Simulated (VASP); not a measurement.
# TiOs (Pm-3m) in VASP: notebook, part 2 of 3

VASP 6.6.1.

### Step 3. Electric field gradients, PBEsol (volume scaled by 1.01)

The input, INCAR:

```
PREC     = Accurate       # precision mode
ENCUT    = 520            # plane-wave cutoff, eV
EDIFF    = 1E-8           # SCF threshold, eV
ISMEAR   = -1             # smearing method
SIGMA    = 0.03           # smearing width, eV
LREAL    = False          # projectors in reciprocal space
LASPH    = True           # aspherical terms in the spheres
NELM     = 60             # most SCF steps
ALGO     = Normal         # electronic algorithm
ISIF     = 2              # what is computed and relaxed
LWAVE    = False          # write WAVECAR
LCHARG   = False          # write CHGCAR
GGA      = PS             # functional
LEFG     = True         
NBANDS   = 17             # bands
```

The input, KPOINTS:

```
regular mesh
0
Gamma
  13 13 13
```

The input, POSCAR:

```
TiOs
1.0
    3.0902326333      0.0000000000      0.0000000000
    0.0000000000      3.0902326333      0.0000000000
    0.0000000000      0.0000000000      3.0902326333
Ti Os
1 1
Direct
    0.5000000000      0.5000000000      0.5000000000
    0.0000000000      0.0000000000      0.0000000000
```

Potentials or basis: VASP PAW PBE potentials, release 64 (Ti_sv, Os).

Command:

```bash
$ cat potpaw_PBE.64/Ti_sv/POTCAR potpaw_PBE.64/Os/POTCAR > POTCAR
$ mpirun -np 1 vasp_std > vasp.out
```

OUTCAR:

```text
PREC = Accurate
   ENCUT = 520
   EDIFF = 1E-8
   ISMEAR = -1
   LREAL = False
   LASPH = True
   NELM = 60
   ISIF = 2
   GGA = PS

 ion  position               nearest neighbor table
   1  0.500  0.500  0.500-   2 2.68   2 2.68   2 2.68   2 2.68   2 2.68   2 2.68   2 2.68   2 2.68

   2  0.000  0.000  0.000-   1 2.68   1 2.68   1 2.68   1 2.68   1 2.68   1 2.68   1 2.68   1 2.68

  LATTYP: Found a simple cubic cell.
 ALAT       =     3.0902326333

  Lattice vectors:

 A1 = (   3.0902326333,   0.0000000000,   0.0000000000)
 A2 = (   0.0000000000,   3.0902326333,   0.0000000000)
 A3 = (   0.0000000000,   0.0000000000,   3.0902326333)

Analysis of symmetry for initial positions (statically):
=====================================================================
 Subroutine PRICEL returns:
 Original cell was already a primitive cell.

 Routine SETGRP: Setting up the symmetry group for a
 simple cubic supercell.

 Subroutine GETGRP returns: Found 48 space group operations
 (whereof 48 operations were pure point group operations)
 out of a pool of 48 trial point group operations.

The static configuration has the point symmetry O_h .

Analysis of symmetry for dynamics (positions and initial velocities):
=====================================================================
 Subroutine PRICEL returns:
 Original cell was already a primitive cell.

 Routine SETGRP: Setting up the symmetry group for a
 simple cubic supercell.

 Subroutine GETGRP returns: Found 48 space group operations
 (whereof 48 operations were pure point group operations)
 out of a pool of 48 trial point group operations.

The dynamic configuration has the point symmetry O_h .

 Subroutine INISYM returns: Found 48 space group operations
 (whereof 48 operations are pure point group operations),
 and found     1 'primitive' translations

----------------------------------------------------------------------------------------

                                     Primitive cell

  volume of cell :      29.5103

  direct lattice vectors                    reciprocal lattice vectors
     3.090232633  0.000000000  0.000000000     0.323600233  0.000000000  0.000000000
     0.000000000  3.090232633  0.000000000     0.000000000  0.323600233  0.000000000
     0.000000000  0.000000000  3.090232633     0.000000000  0.000000000  0.323600233

  length of vectors
     3.090232633  3.090232633  3.090232633     0.323600233  0.323600233  0.323600233

  position of ions in fractional coordinates (direct lattice)
     0.500000000  0.500000000  0.500000000
     0.000000000  0.000000000  0.000000000

  ion indices of the primitive-cell ions
   primitive index   ion index
                 1           1
                 2           2

----------------------------------------------------------------------------------------

[... 74 lines left out ...]
   NFREE  =      0    steps in history (QN), initial steepest desc. (CG)
   ISIF   =      2    stress and relaxation
   ISYM   =      2    0-nonsym 1-usesym 2-fastsym
   POTIM  = 0.5000    time-step for ionic-motion
   TEBEG  =    0.0;   TEEND  =   0.0 temperature during run
   PSTRESS=    0.0 pullay stress
   NELECT =      20.0000    total number of electrons
   NUPDOWN=      -1.0000    fix difference up-down
   EMIN   =  10.00;   EMAX   =-10.00  energy-range for DOS
   EFERMI =   0.00;   METHOD = LEGACY
   ISMEAR =    -1;   SIGMA  =   0.03  broadening in eV -4-tet -1-fermi 0-gaus
   EFERMI_NEDOS =   21; number of points for ismear=-14 and -15
   IALGO  =     38    algorithm
   IMIX   =      4    mixing-type and parameters
     AMIX     =   0.40;   BMIX     =  1.00
     AMIX_MAG =   1.60;   BMIX_MAG =  1.00
  volume/ion in A,a.u.               =      14.76        99.57
  Fermi-wavevector in a.u.,A,eV,Ry     =   1.438005  2.717435 28.134912  2.067858
  Thomas-Fermi vector in A             =   2.557020
   LORBIT       =      0    0 simple, 1 ext, 2 COOP (PROOUT), +10 PAW based schemes
   GGA     = PS    functional components
   LHFCALC =     F    Hartree Fock is set to
   AEXX    =    0.0000 exact exchange contribution
   IVDW    =     0    specifies the selected vdW correction
   LEPSILON=     F    determine dielectric tensor
   LRPA    =     F    only Hartree local field effects (RPA)
 non-spin polarized calculation
  energy-cutoff  :      520.00
  volume of cell :       29.51
 maximum number of plane-waves:       812
 NGX is ok and might be reduce to    24
   NGX = 11   NGY = 11   NGZ = 11

 number of electron      20.0000004 magnetization

 Free energy of the ion-electron system (eV)
  ---------------------------------------------------
  ext. energy  EPLUGINS =         0.00000000
  ---------------------------------------------------
  free energy    TOTEN  =       -22.00614938 eV

  energy without entropy =      -22.00528771  energy(sigma->0) =      -22.00571855

 E-fermi :   9.1456     XC(G=0): -13.1713

 val. band max:        9.0142652960   @ k =   0.4615   0.3846   0.0769
 cond. band min:       9.1532108637   @ k =   0.4615   0.3846   0.0000
 fundamental gap:      0.1389455677
 Fermi energy:         9.1456303260

 k-point     1 :       0.0000    0.0000    0.0000
  band No.  band energies     occupation
      1     -47.6594      2.00000
      2     -23.9009      2.00000
      3     -23.9009      2.00000
      4     -23.9009      2.00000
      5       0.6342      2.00000
      6       3.9193      2.00000
[... 457 lines left out ...]
      4     -23.8805      2.00000
      5       3.6151      2.00000
      6       4.5448      2.00000
[... 9 lines left out ...]
     16      13.7803      0.00000
     17      18.6253      0.00000

 [... further k-points ...]

------------------------ aborting loop because EDIFF is reached ----------------------------------------

  FORCE on cell =-STRESS in cart. coord.  units (eV):
  Direction    XX          YY          ZZ          XY          YZ          ZX
  --------------------------------------------------------------------------------------
  -------------------------------------------------------------------------------------
  Total       -1.3123081     -1.3123081     -1.3123081     -0.0000000     -0.0000000     -0.0000000
  in kB      -71.2480314    -71.2480314    -71.2480314     -0.0000000     -0.0000000     -0.0000000
  external PRESSURE =     -71.2480314 kB  Pullay stress =       0.0000000 kB

 VOLUME and BASIS-vectors are now :
 -----------------------------------------------------------------------------
  energy-cutoff  :      520.00
  volume of cell :       29.51
      direct lattice vectors                 reciprocal lattice vectors
     3.090232633  0.000000000  0.000000000     0.323600233  0.000000000  0.000000000
     0.000000000  3.090232633  0.000000000     0.000000000  0.323600233  0.000000000
     0.000000000  0.000000000  3.090232633     0.000000000  0.000000000  0.323600233

 POSITION                                       TOTAL-FORCE (eV/Angst)
 -----------------------------------------------------------------------------------
      1.54512      1.54512      1.54512         0.000000      0.000000      0.000000
      0.00000      0.00000      0.00000         0.000000      0.000000      0.000000
 -----------------------------------------------------------------------------------
    total drift:                                0.000000      0.000000     -0.000000

  FREE ENERGIE OF THE ION-ELECTRON SYSTEM (eV)
  ---------------------------------------------------
  free  energy   TOTEN  =       -22.0061493766 eV

  energy  without entropy=      -22.0052877135  energy(sigma->0) =      -22.00571855

 Electric field gradients (V/A^2)
---------------------------------------------------------------------
 ion       V_xx      V_yy      V_zz      V_xy      V_xz      V_yz
---------------------------------------------------------------------
   1      -0.000    -0.000     0.000     0.000     0.000    -0.000
   2       0.000    -0.000    -0.000     0.000     0.000    -0.000
---------------------------------------------------------------------

 Electric field gradients after diagonalization (V/A^2)
 (convention: |V_zz| > |V_xx| > |V_yy|)
----------------------------------------------------------------------
 ion       V_xx      V_yy      V_zz     asymmetry (V_yy - V_xx)/ V_zz
----------------------------------------------------------------------
   1      -0.000    -0.000     0.000       0.414
   2      -0.000     0.000    -0.000      -0.286
----------------------------------------------------------------------

           NMR quadrupolar parameters

 Cq : quadrupolar parameter    Cq=e*Q*V_zz/h
 eta: asymmetry parameters     (V_yy - V_xx)/ V_zz
 Q  : nuclear electric quadrupole moment in mb (millibarn)
----------------------------------------------------------------------
 ion       Cq(MHz)       eta       Q (mb)
----------------------------------------------------------------------
   1       0.000       0.414       1.000
   2      -0.000      -0.286       1.000
----------------------------------------------------------------------
```

Run time: 53 s. Hardware: 1 thread of AMD EPYC 7R43 (Zen 3), shared host; peak memory 0.13 GiB.

What came out:

| Quantity | Value |
| --- | --- |
| Free energy | -22.0061 eV |
| Pressure | -7.1 GPa |
| Band gap on the k mesh | zero (band 10 reaches 9.63 eV, above the bottom of band 11 at 8.71 eV) |

Caveat: without QUAD_EFG the Cq values of the log hold for a quadrupole moment of 1 mb, not for the nuclei; the PAW data sets were made with another functional, which shifts forces and pressure a little; spin-orbit coupling is left out, which moves the levels of the heavy elements.

### Step 4. Electric field gradients, PBEsol (volume scaled by 1.02)

The input, INCAR:

```
PREC = Accurate
ENCUT = 520
EDIFF = 1E-8
ISMEAR = -1
SIGMA = 0.03
LREAL = False
LASPH = True
NELM = 100
ALGO = Normal
ISIF = 2
LWAVE = False
LCHARG = False
GGA = PS
LEFG = True
NBANDS = 17
```

KPOINTS is that of step 3.

The input, POSCAR:

```
TiOs
1.0
    3.1003979454      0.0000000000      0.0000000000
    0.0000000000      3.1003979454      0.0000000000
    0.0000000000      0.0000000000      3.1003979454
Ti Os
1 1
Direct
    0.5000000000      0.5000000000      0.5000000000
    0.0000000000      0.0000000000      0.0000000000
```

Potentials or basis: VASP PAW PBE potentials, release 64 (Ti_sv, Os).

Command:

```bash
$ cat potpaw_PBE.64/Ti_sv/POTCAR potpaw_PBE.64/Os/POTCAR > POTCAR
$ mpirun -np 1 vasp_std > vasp.out
```

OUTCAR:

```text
PREC = Accurate
   ENCUT = 520
   EDIFF = 1E-8
   ISMEAR = -1
   LREAL = False
   LASPH = True
   NELM = 100
   ISIF = 2
   GGA = PS

 ion  position               nearest neighbor table
   1  0.500  0.500  0.500-   2 2.69   2 2.69   2 2.69   2 2.69   2 2.69   2 2.69   2 2.69   2 2.69

   2  0.000  0.000  0.000-   1 2.69   1 2.69   1 2.69   1 2.69   1 2.69   1 2.69   1 2.69   1 2.69

  LATTYP: Found a simple cubic cell.
 ALAT       =     3.1003979454

  Lattice vectors:

 A1 = (   3.1003979454,   0.0000000000,   0.0000000000)
 A2 = (   0.0000000000,   3.1003979454,   0.0000000000)
 A3 = (   0.0000000000,   0.0000000000,   3.1003979454)

Analysis of symmetry for initial positions (statically):
=====================================================================
 Subroutine PRICEL returns:
 Original cell was already a primitive cell.

[... 670 lines left out ...]
  energy-cutoff  :      520.00
  volume of cell :       29.80
      direct lattice vectors                 reciprocal lattice vectors
     3.100397945  0.000000000  0.000000000     0.322539241  0.000000000  0.000000000
     0.000000000  3.100397945  0.000000000     0.000000000  0.322539241  0.000000000
     0.000000000  0.000000000  3.100397945     0.000000000  0.000000000  0.322539241

 POSITION                                       TOTAL-FORCE (eV/Angst)
 -----------------------------------------------------------------------------------
      1.55020      1.55020      1.55020         0.000000      0.000000      0.000000
      0.00000      0.00000      0.00000         0.000000      0.000000      0.000000
 -----------------------------------------------------------------------------------
    total drift:                                0.000000      0.000000     -0.000000

  FREE ENERGIE OF THE ION-ELECTRON SYSTEM (eV)
  ---------------------------------------------------
  free  energy   TOTEN  =       -21.9911928920 eV

  energy  without entropy=      -21.9903635975  energy(sigma->0) =      -21.99077824

 Electric field gradients (V/A^2)
---------------------------------------------------------------------
 ion       V_xx      V_yy      V_zz      V_xy      V_xz      V_yz
---------------------------------------------------------------------
   1      -0.000     0.000     0.000     0.000    -0.000    -0.000
   2      -0.000    -0.000    -0.000    -0.000     0.000    -0.000
---------------------------------------------------------------------

 Electric field gradients after diagonalization (V/A^2)
 (convention: |V_zz| > |V_xx| > |V_yy|)
----------------------------------------------------------------------
 ion       V_xx      V_yy      V_zz     asymmetry (V_yy - V_xx)/ V_zz
----------------------------------------------------------------------
   1       0.000    -0.000     0.000      -0.175
   2      -0.000    -0.000    -0.000      -0.217
----------------------------------------------------------------------

           NMR quadrupolar parameters

 Cq : quadrupolar parameter    Cq=e*Q*V_zz/h
 eta: asymmetry parameters     (V_yy - V_xx)/ V_zz
 Q  : nuclear electric quadrupole moment in mb (millibarn)
----------------------------------------------------------------------
 ion       Cq(MHz)       eta       Q (mb)
----------------------------------------------------------------------
   1       0.000      -0.175       1.000
   2      -0.000      -0.217       1.000
----------------------------------------------------------------------
```

It took 60 s on 1 thread of AMD EPYC 7R43 (Zen 3), shared host; peak memory 0.13 GiB.

What came out:

```yaml
Free_energy: -21.9912 eV
Pressure: -9.4 GPa
Band_gap_on_the_k_mesh: zero (band 10 reaches 9.49 eV, above the bottom of band 11 at 8.60 eV)
```

Caveat: without QUAD_EFG the Cq values of the log hold for a quadrupole moment of 1 mb, not for the nuclei; the PAW data sets were made with another functional, which shifts forces and pressure a little; spin-orbit coupling is left out, which moves the levels of the heavy elements.

(Continued in part 3 of 3.)
